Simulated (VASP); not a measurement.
# GaPt3 (Pm-3m) in VASP: settings compared, part 2 of 2

VASP 6.6.1. The steps go on from the part before.

## 4. Single point, LDA

File INCAR:

```
SYSTEM = GaPt3
PREC = Accurate
ENCUT = 520
EDIFF = 1E-6
ISMEAR = 0
SIGMA = 0.15
LREAL = .FALSE.
LASPH = .TRUE.
NELM = 100
ALGO = Normal
ISIF = 2
LWAVE = .FALSE.
LCHARG = .TRUE.
LELF = .TRUE.
LVHAR = .TRUE.
NBANDS = 30
```

File KPOINTS:

```
regular mesh
0
G
  6 6 6
  0 0 0
```

File POSCAR:

```
GaPt3
1.0
    3.9098780000      0.0000000000      0.0000000000
    0.0000000000      3.9098780000      0.0000000000
    0.0000000000      0.0000000000      3.9098780000
Ga Pt
1 3
Direct
    0.0000000000      0.0000000000      0.0000000000
    0.0000000000      0.5000000000      0.5000000000
    0.5000000000      0.5000000000      0.0000000000
    0.5000000000      0.0000000000      0.5000000000
```

Potentials or basis: VASP PAW LDA potentials, release 64 (Ga_d, Pt).

Started as:

```sh
$ cat potpaw_LDA.64/Ga_d/POTCAR potpaw_LDA.64/Pt/POTCAR > POTCAR
$ mpirun -np 1 vasp_std > vasp.out
```

OUTCAR:

```text
SYSTEM = GaPt3
   PREC = Accurate
   ENCUT = 520
   EDIFF = 1E-6
   ISMEAR = 0
   LREAL = .FALSE.
   LASPH = .TRUE.
   NELM = 100
   ISIF = 2

 ion  position               nearest neighbor table
   1  0.000  0.000  0.000-   2 2.76   3 2.76   4 2.76   2 2.76   4 2.76   2 2.76   3 2.76   2 2.76
                             3 2.76   4 2.76   4 2.76   3 2.76
   2  0.000  0.500  0.500-   1 2.76   3 2.76   4 2.76   1 2.76   3 2.76   1 2.76   4 2.76   1 2.76
                             3 2.76   4 2.76   3 2.76   4 2.76
   3  0.500  0.500  0.000-   1 2.76   2 2.76   4 2.76   2 2.76   4 2.76   1 2.76   4 2.76   4 2.76
                             1 2.76   2 2.76   2 2.76   1 2.76
   4  0.500  0.000  0.500-   1 2.76   2 2.76   3 2.76   1 2.76   3 2.76   2 2.76   3 2.76   3 2.76
                             1 2.76   2 2.76   1 2.76   2 2.76

  LATTYP: Found a simple cubic cell.
 ALAT       =     3.9098780000

  Lattice vectors:

 A1 = (   3.9098780000,   0.0000000000,   0.0000000000)
 A2 = (   0.0000000000,   3.9098780000,   0.0000000000)
 A3 = (   0.0000000000,   0.0000000000,   3.9098780000)

Analysis of symmetry for initial positions (statically):
=====================================================================
 Subroutine PRICEL returns:
 Original cell was already a primitive cell.

 Routine SETGRP: Setting up the symmetry group for a
 simple cubic supercell.

 Subroutine GETGRP returns: Found 48 space group operations
 (whereof 48 operations were pure point group operations)
 out of a pool of 48 trial point group operations.

The static configuration has the point symmetry O_h .

Analysis of symmetry for dynamics (positions and initial velocities):
=====================================================================
 Subroutine PRICEL returns:
 Original cell was already a primitive cell.

 Routine SETGRP: Setting up the symmetry group for a
 simple cubic supercell.
[... 121 lines left out ...]
   IALGO  =     38    algorithm
   IMIX   =      4    mixing-type and parameters
     AMIX     =   0.40;   BMIX     =  1.00
     AMIX_MAG =   1.60;   BMIX_MAG =  1.00
  volume/ion in A,a.u.               =      14.94       100.84
  Fermi-wavevector in a.u.,A,eV,Ry     =   1.466902  2.772043 29.277038  2.151802
  Thomas-Fermi vector in A             =   2.582584
   LORBIT       =      0    0 simple, 1 ext, 2 COOP (PROOUT), +10 PAW based schemes
   GGA     = CA    functional components
   LHFCALC =     F    Hartree Fock is set to
   AEXX    =    0.0000 exact exchange contribution
   IVDW    =     0    specifies the selected vdW correction
   LEPSILON=     F    determine dielectric tensor
   LRPA    =     F    only Hartree local field effects (RPA)
 non-spin polarized calculation
 Gauss-broadening in eV      SIGMA  =   0.15
  energy-cutoff  :      520.00
  volume of cell :       59.77
 maximum number of plane-waves:      1640
 NGX is ok and might be reduce to    30
   NGX = 15   NGY = 15   NGZ = 15

 number of electron      42.9999992 magnetization

 Free energy of the ion-electron system (eV)
  ---------------------------------------------------
  ext. energy  EPLUGINS =         0.00000000
  ---------------------------------------------------
  free energy    TOTEN  =       -27.87796040 eV

  energy without entropy =      -27.84038303  energy(sigma->0) =      -27.85917171

 E-fermi :  10.1913     XC(G=0): -13.4594

 val. band max:       10.0947418675   @ k =   0.3333   0.3333   0.3333
 cond. band min:      10.2022163591   @ k =   0.5000   0.1667   0.0000
 fundamental gap:      0.1074744916
 Fermi energy:        10.1913300868

 k-point     1 :       0.0000    0.0000    0.0000
  band No.  band energies     occupation
      1      -4.6607      2.00000
      2      -4.6607      2.00000
      3      -4.6417      2.00000
      4      -4.6417      2.00000
      5      -4.6417      2.00000
      6      -0.7931      2.00000
[... 649 lines left out ...]
     29      24.3732      0.00000
     30      24.3733      0.00000

------------------------ aborting loop because EDIFF is reached ----------------------------------------

  FORCE on cell =-STRESS in cart. coord.  units (eV):
  Direction    XX          YY          ZZ          XY          YZ          ZX
  --------------------------------------------------------------------------------------
  -------------------------------------------------------------------------------------
  Total       -2.8482748     -2.8482748     -2.8482748     -0.0000000     -0.0000000      0.0000000
  in kB      -76.3489115    -76.3489115    -76.3489115     -0.0000000     -0.0000000      0.0000000
  external PRESSURE =     -76.3489115 kB  Pullay stress =       0.0000000 kB

 VOLUME and BASIS-vectors are now :
 -----------------------------------------------------------------------------
  energy-cutoff  :      520.00
  volume of cell :       59.77
      direct lattice vectors                 reciprocal lattice vectors
     3.909878000  0.000000000  0.000000000     0.255762456  0.000000000  0.000000000
     0.000000000  3.909878000  0.000000000     0.000000000  0.255762456  0.000000000
     0.000000000  0.000000000  3.909878000     0.000000000  0.000000000  0.255762456

 POSITION                                       TOTAL-FORCE (eV/Angst)
 -----------------------------------------------------------------------------------
      0.00000      0.00000      0.00000         0.000000      0.000000      0.000000
      0.00000      1.95494      1.95494         0.000000      0.000000      0.000000
      1.95494      1.95494      0.00000         0.000000      0.000000      0.000000
      1.95494      0.00000      1.95494         0.000000      0.000000      0.000000
 -----------------------------------------------------------------------------------
    total drift:                                0.000000      0.000000     -0.000000

  FREE ENERGIE OF THE ION-ELECTRON SYSTEM (eV)
  ---------------------------------------------------
  free  energy   TOTEN  =       -27.8779603971 eV

  energy  without entropy=      -27.8403830316  energy(sigma->0) =      -27.85917171
```

stdout:

```text
POSCAR found type information on POSCAR GaPt
 POSCAR found :  2 types and       4 ions
 scaLAPACK will be used
 LDA part: xc-table for (Slater(with rela. corr.)+CA(PZ))
 , standard interpolation
 POSCAR, INCAR and KPOINTS ok, starting setup
 FFT: planning ... GRIDC
 FFT: planning ... GRID_SOFT
 FFT: planning ... GRID
 WAVECAR not read
 entering main loop
```

Wall time 28 s (1 thread of Intel Xeon Platinum 8259CL at 2.50GHz (Skylake/Cascade Lake), shared host); peak memory 0.16 GiB.

Results:

- Free energy: -27.8780 eV
- Pressure: -7.6 GPa
- Band gap on the k mesh: zero (an odd number of electrons rules out a gap without spin polarisation)

Levels at points of the mesh, in eV from the Fermi level:
```csv
k point,band 18,band 19,band 20,band 21,band 22,band 23,band 24,band 25
"(0.00, 0.00, 0.00)",0.07,0.07,0.07,0.16,0.63,0.63,0.63,4.07
"(0.50, 0.00, 0.00)",-2.11,-2.11,-1.86,-0.69,0.63,2.93,5.37,5.37
"(0.50, 0.50, 0.00)",-2.47,-2.03,-1.66,-1.48,-0.82,1.66,1.66,6.18
"(0.50, 0.50, 0.50)",-2.18,-1.57,-1.57,-0.34,0.18,0.18,0.18,2.02
```

Caveat: the cell stands under tension; spin-orbit coupling is left out, which moves the levels of the heavy elements.

## 5. Overview

| level | potentials or basis | gap on the mesh (eV) | pressure (GPa) |
| --- | --- | --- | --- |
| BLYP | VASP PAW PBE potentials, release 64 (Ga_d, Pt) | none | 20.2 |
| PBEsol | VASP PAW PBE potentials, release 64 (Ga_d, Pt) | none | -3.6 |
| LDA | VASP PAW LDA potentials, release 64 (Ga_d, Pt) | none | -7.6 |

Alike in all rows: task single point; no spin polarisation; cell as given; k mesh 6 × 6 × 6; cutoff (eV) 520; smearing gaussian 0.15 eV.

Caveats: spin-orbit coupling is left out, which moves the levels of the heavy elements; the PAW data sets were made with another functional, which shifts forces and pressure a little (at least some runs); the cell stands under tension (at least some runs); the cell stands under pressure (at least some runs).

Absolute energies hang on the potentials; compare differences alone.

The gap in the log of VASP goes by the Fermi energy; the results here count the filled bands.